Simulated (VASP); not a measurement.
# YPO4 (I4_1/amd) in VASP: electric field gradients with r2SCAN

Aim: the electric field gradients of YPO4 with r2SCAN.

Everything below comes from runs of VASP 6.6.1. Logs are shortened: lines on timing, memory, paths and dates and some standing lists are left out, and cuts for length are marked.

## Step 1: The cell of the first run

Symmetry: I4_1/amd, No. 141, tetragonal system. Conventional cell: a = 6.895 Å, b = 6.895 Å, c = 6.028 Å, α = 90.00°, β = 90.00°, γ = 90.00°. Y (site symmetry -4m2) has 8 O at 2.30 to 2.38 Å within 3.0 Å. P (site symmetry -4m2) has 4 O at 1.55 Å within 2.1 Å. Within 2.1 Å of O (site symmetry m) lie 1 P at 1.55 Å.

## Step 2: Electric field gradients, r2SCAN

The input, POSCAR:

```
YPO4
1.0
   -3.4473500000      3.4473500000      3.0138000000
    3.4473500000     -3.4473500000      3.0138000000
    3.4473500000      3.4473500000     -3.0138000000
Y P O
2 2 8
Direct
    0.7500000000      0.2500000000      0.5000000000
    0.0000000000      0.0000000000      0.0000000000
    0.5000000000      0.5000000000      0.0000000000
    0.2500000000      0.7500000000      0.5000000000
    0.1637768260      0.3395739632      0.8242028628
    0.0895739632      0.7653711004      0.6757971372
    0.5153711004      0.3395739632      0.1757971372
    0.0895739632      0.4137768260      0.3242028628
    0.5862231740      0.9104260368      0.6757971372
    0.6604260368      0.8362231740      0.1757971372
    0.2346288996      0.9104260368      0.3242028628
    0.6604260368      0.4846288996      0.8242028628
```

The input, INCAR.step1:

```
  PREC = Accurate
  ENCUT = 520
  ISMEAR = -1
  SIGMA = 0.02
  LREAL = False
  LASPH = True
  NELM = 100
  NBANDS = 52
  GGA = PE
  ALGO = Normal
  EDIFF = 1E-4
  LWAVE = True
  LCHARG = False
```

The input, INCAR.step2:

```
  PREC = Accurate
  ENCUT = 520
  EDIFF = 1E-8
  ISMEAR = -1
  SIGMA = 0.02
  LREAL = False
  LASPH = True
  NELM = 100
  ALGO = Normal
  ISIF = 2
  LWAVE = False
  LCHARG = False
  METAGGA = R2SCAN
  LMIXTAU = True
  LEFG = True
  NBANDS = 52
  ISTART = 1
```

The input, KPOINTS:

```
Automatic mesh
0
Gamma
  5 5 5
```

Potentials or basis: VASP PAW PBE potentials, release 64 (Y_sv, P, O).

Run with:

```sh
$ cat potpaw_PBE.64/Y_sv/POTCAR potpaw_PBE.64/P/POTCAR potpaw_PBE.64/O/POTCAR > POTCAR
$ cp INCAR.step1 INCAR
$ mpirun -np 1 vasp_std > vasp.out
$ cp INCAR.step2 INCAR
$ mpirun -np 1 vasp_std > vasp.out
```

OUTCAR:

```text
PREC = Accurate
   ENCUT = 520
   EDIFF = 1E-8
   ISMEAR = -1
   LREAL = False
   LASPH = True
   NELM = 100
   ISIF = 2
   METAGGA = R2SCAN
   ISTART = 1

 ion  position               nearest neighbor table
   1  0.750  0.250  0.500-   5 2.30   7 2.30  10 2.30  12 2.30   9 2.38   6 2.38   8 2.38  11 2.38
                             4 3.01   4 3.01   2 3.76   2 3.76   2 3.76   2 3.76
   2  0.000  0.000  0.000-   6 2.30   8 2.30   9 2.30  11 2.30   7 2.38  10 2.38   5 2.38  12 2.38
                             3 3.01   3 3.01   1 3.76   1 3.76   1 3.76   1 3.76
   3  0.500  0.500  0.000-   7 1.55  12 1.55  10 1.55   5 1.55   2 3.01   2 3.01
   4  0.250  0.750  0.500-   6 1.55  11 1.55   9 1.55   8 1.55   1 3.01   1 3.01
   5  0.164  0.340  0.824-   3 1.55   1 2.30   2 2.38
   6  0.090  0.765  0.676-   4 1.55   2 2.30   1 2.38
   7  0.515  0.340  0.176-   3 1.55   1 2.30   2 2.38
   8  0.090  0.414  0.324-   4 1.55   2 2.30   1 2.38
   9  0.586  0.910  0.676-   4 1.55   2 2.30   1 2.38
  10  0.660  0.836  0.176-   3 1.55   1 2.30   2 2.38
  11  0.235  0.910  0.324-   4 1.55   2 2.30   1 2.38
  12  0.660  0.485  0.824-   3 1.55   1 2.30   2 2.38

  LATTYP: Found a body centered tetragonal cell.
 ALAT       =     6.8947000000
 C/A-ratio  =     0.8742367326

  Lattice vectors:

 A1 = (  -3.4473500000,   3.4473500000,   3.0138000000)
 A2 = (   3.4473500000,  -3.4473500000,   3.0138000000)
 A3 = (   3.4473500000,   3.4473500000,  -3.0138000000)

Analysis of symmetry for initial positions (statically):
=====================================================================
 Subroutine PRICEL returns:
 Original cell was already a primitive cell.

 Routine SETGRP: Setting up the symmetry group for a
 body centered tetragonal supercell.

 Subroutine GETGRP returns: Found 16 space group operations
 (whereof  8 operations were pure point group operations)
 out of a pool of 16 trial point group operations.

The static configuration has the point symmetry D_2d.
 The point group associated with its full space group is D_4h.

Analysis of symmetry for dynamics (positions and initial velocities):
=====================================================================
 Subroutine PRICEL returns:
 Original cell was already a primitive cell.

 Routine SETGRP: Setting up the symmetry group for a
 body centered tetragonal supercell.

 Subroutine GETGRP returns: Found 16 space group operations
 (whereof  8 operations were pure point group operations)
 out of a pool of 16 trial point group operations.

The dynamic configuration has the point symmetry D_2d.
 The point group associated with its full space group is D_4h.

 Subroutine INISYM returns: Found 16 space group operations
 (whereof  8 operations are pure point group operations),
 and found     1 'primitive' translations

----------------------------------------------------------------------------------------

                                     Primitive cell

  volume of cell :     143.2667

  direct lattice vectors                    reciprocal lattice vectors
    -3.447350000  3.447350000  3.013800000     0.000000000  0.145038943  0.165903511
     3.447350000 -3.447350000  3.013800000     0.145038943  0.000000000  0.165903511
     3.447350000  3.447350000 -3.013800000     0.145038943  0.145038943  0.000000000

  length of vectors
     5.731617092  5.731617092  5.731617092     0.220363948  0.220363948  0.205116040

  position of ions in fractional coordinates (direct lattice)
     0.750000000  0.250000000  0.500000000
     0.000000000  0.000000000  0.000000000
     0.500000000  0.500000000  0.000000000
     0.250000000  0.750000000  0.500000000
     0.163776826  0.339573963  0.824202863
     0.089573963  0.765371100  0.675797137
     0.515371100  0.339573963  0.175797137
     0.089573963  0.413776826  0.324202863
     0.586223174  0.910426037  0.675797137
     0.660426037  0.836223174  0.175797137
     0.234628900  0.910426037  0.324202863
     0.660426037  0.484628900  0.824202863

  ion indices of the primitive-cell ions
   primitive index   ion index
                 1           1
                 2           2
[... 100 lines left out ...]
   METAGGA = R2SCAN    functional components
   LHFCALC =     F    Hartree Fock is set to
   AEXX    =    0.0000 exact exchange contribution
   IVDW    =     0    specifies the selected vdW correction
   LEPSILON=     F    determine dielectric tensor
   LRPA    =     F    only Hartree local field effects (RPA)
 non-spin polarized calculation
  energy-cutoff  :      520.00
  volume of cell :      143.27
 maximum number of plane-waves:      3879
 NGX is ok and might be reduce to    48
   NGX = 21   NGY = 21   NGZ = 21

 number of electron      79.9999996 magnetization

 Free energy of the ion-electron system (eV)
  ---------------------------------------------------
  ext. energy  EPLUGINS =         0.00000000
  ---------------------------------------------------
  free energy    TOTEN  =      -146.27873956 eV

  energy without entropy =     -146.27873956  energy(sigma->0) =     -146.27873956

 E-fermi :   2.3412     XC(G=0): -11.0757

 val. band max:        1.8907177346   @ k =   0.0000   0.0000   0.0000
 cond. band min:       8.5671449876   @ k =  -0.4000   0.4000   0.0000
 fundamental gap:      6.6764272530
 Fermi energy:         2.3411977987

 k-point     1 :       0.0000    0.0000    0.0000
  band No.  band energies     occupation
      1     -39.1028      2.00000
      2     -39.0655      2.00000
      3     -19.4841      2.00000
      4     -19.3083      2.00000
      5     -19.1589      2.00000
      6     -19.1589      2.00000
[... 979 lines left out ...]
     51      12.3919      0.00000
     52      12.3919      0.00000

------------------------ aborting loop because EDIFF is reached ----------------------------------------

  FORCE on cell =-STRESS in cart. coord.  units (eV):
  Direction    XX          YY          ZZ          XY          YZ          ZX
  --------------------------------------------------------------------------------------
  -------------------------------------------------------------------------------------
  Total       -1.5761496     -1.5761496     -1.7156913      0.0000000      0.0000000      0.0000000
  in kB      -17.6263688    -17.6263688    -19.1868882      0.0000000      0.0000000      0.0000000
  external PRESSURE =     -18.1465419 kB  Pullay stress =       0.0000000 kB

 VOLUME and BASIS-vectors are now :
 -----------------------------------------------------------------------------
  energy-cutoff  :      520.00
  volume of cell :      143.27
      direct lattice vectors                 reciprocal lattice vectors
    -3.447350000  3.447350000  3.013800000     0.000000000  0.145038943  0.165903511
     3.447350000 -3.447350000  3.013800000     0.145038943  0.000000000  0.165903511
     3.447350000  3.447350000 -3.013800000     0.145038943  0.145038943  0.000000000

 POSITION                                       TOTAL-FORCE (eV/Angst)
 -----------------------------------------------------------------------------------
      0.00000      3.44735      1.50690         0.000000     -0.000000      0.000000
      0.00000      0.00000      0.00000         0.000000     -0.000000      0.000000
      0.00000      0.00000      3.01380         0.000000     -0.000000      0.000000
      3.44735      0.00000      1.50690         0.000000     -0.000000      0.000000
      3.44735      2.23528     -0.96698         0.000000      0.520410      0.413457
      4.65942      0.00000      0.53992        -0.520410     -0.000000      0.413457
      0.00000      1.21207      2.04682         0.000000     -0.520410      0.413457
      2.23528      0.00000      0.53992         0.520410     -0.000000      0.413457
      3.44735      1.21207      2.47388         0.000000     -0.520410     -0.413457
      1.21207      0.00000      3.98078        -0.520410     -0.000000     -0.413457
      3.44735     -1.21207      2.47388         0.000000      0.520410     -0.413457
      2.23528      3.44735      0.96698         0.520410     -0.000000     -0.413457
 -----------------------------------------------------------------------------------
    total drift:                                0.000000     -0.000000      0.000000

  FREE ENERGIE OF THE ION-ELECTRON SYSTEM (eV)
  ---------------------------------------------------
  free  energy   TOTEN  =      -146.2787395597 eV

  energy  without entropy=     -146.2787395597  energy(sigma->0) =     -146.27873956

 Electric field gradients (V/A^2)
---------------------------------------------------------------------
 ion       V_xx      V_yy      V_zz      V_xy      V_xz      V_yz
---------------------------------------------------------------------
   1      10.203    10.203   -20.406     0.000     0.000     0.000
   2      10.203    10.203   -20.406     0.000     0.000     0.000
   3       6.012     6.012   -12.024     0.000     0.000     0.000
   4       6.012     6.012   -12.024     0.000     0.000     0.000
   5     -51.618    31.154    20.464     0.000     0.001    65.328
   6      31.154   -51.618    20.464     0.001   -65.327     0.001
   7     -51.618    31.154    20.464     0.001     0.001   -65.327
   8      31.154   -51.618    20.464     0.000    65.328     0.001
   9     -51.618    31.154    20.464     0.000     0.001    65.328
  10      31.154   -51.618    20.464     0.000    65.328     0.001
  11     -51.618    31.154    20.464     0.001     0.001   -65.327
  12      31.154   -51.618    20.464     0.001   -65.327     0.001
---------------------------------------------------------------------

 Electric field gradients after diagonalization (V/A^2)
 (convention: |V_zz| > |V_xx| > |V_yy|)
----------------------------------------------------------------------
 ion       V_xx      V_yy      V_zz     asymmetry (V_yy - V_xx)/ V_zz
----------------------------------------------------------------------
   1      10.203    10.203   -20.406       0.000
   2      10.203    10.203   -20.406       0.000
   3       6.012     6.012   -12.024       0.000
   4       6.012     6.012   -12.024       0.000
   5     -51.618   -39.737    91.355       0.130
   6     -51.618   -39.736    91.354       0.130
   7     -51.618   -39.736    91.354       0.130
   8     -51.618   -39.737    91.355       0.130
   9     -51.618   -39.737    91.355       0.130
  10     -51.618   -39.737    91.355       0.130
  11     -51.618   -39.736    91.354       0.130
  12     -51.618   -39.736    91.354       0.130
----------------------------------------------------------------------

           NMR quadrupolar parameters

 Cq : quadrupolar parameter    Cq=e*Q*V_zz/h
 eta: asymmetry parameters     (V_yy - V_xx)/ V_zz
 Q  : nuclear electric quadrupole moment in mb (millibarn)
----------------------------------------------------------------------
 ion       Cq(MHz)       eta       Q (mb)
----------------------------------------------------------------------
   1      -0.049       0.000       1.000
   2      -0.049       0.000       1.000
   3      -0.029       0.000       1.000
   4      -0.029       0.000       1.000
   5       0.221       0.130       1.000
   6       0.221       0.130       1.000
   7       0.221       0.130       1.000
   8       0.221       0.130       1.000
   9       0.221       0.130       1.000
  10       0.221       0.130       1.000
  11       0.221       0.130       1.000
  12       0.221       0.130       1.000
----------------------------------------------------------------------
```

It took 23 min on 1 thread of AMD EPYC 7R43 (Zen 3), shared host; peak memory 0.39 GiB.

Results:

```yaml
Free_energy: -146.2787 eV
Pressure: -1.8 GPa
Largest_force: 0.665 eV/Å
Band_gap_on_the_k_mesh: 6.68 eV, indirect (least direct gap 6.82 eV)
```

Forces on the atoms (eV/Å):
```
Y    0.000  0.000  0.000
Y    0.000  0.000  0.000
P    0.000  0.000  0.000
P    0.000  0.000  0.000
O    0.000  0.520  0.413
O   -0.520  0.000  0.413
O    0.000 -0.520  0.413
O    0.520  0.000  0.413
O    0.000 -0.520 -0.413
O   -0.520  0.000 -0.413
O    0.000  0.520 -0.413
O    0.520  0.000 -0.413
```

Stress tensor (GPa, compression positive):
```
-1.76  0.00  0.00
 0.00 -1.76  0.00
 0.00  0.00 -1.92
```

Electric field gradients, principal values (V/Å²):
```tsv
atom	least	middle	greatest (by size)
1 Y	10.203	10.203	-20.406
2 Y	10.203	10.203	-20.406
3 P	6.012	6.012	-12.024
4 P	6.012	6.012	-12.024
5 O	-39.737	-51.618	91.355
6 O	-39.736	-51.618	91.354
7 O	-39.736	-51.618	91.354
8 O	-39.737	-51.618	91.355
9 O	-39.737	-51.618	91.355
10 O	-39.737	-51.618	91.355
11 O	-39.736	-51.618	91.354
12 O	-39.736	-51.618	91.354
```

Caveat: without QUAD_EFG the Cq values of the log hold for a quadrupole moment of 1 mb, not for the nuclei; the PAW data sets were made with another functional, which shifts forces and pressure a little. r2SCAN opens gaps a little over a GGA but as a rule still falls short of measured ones.
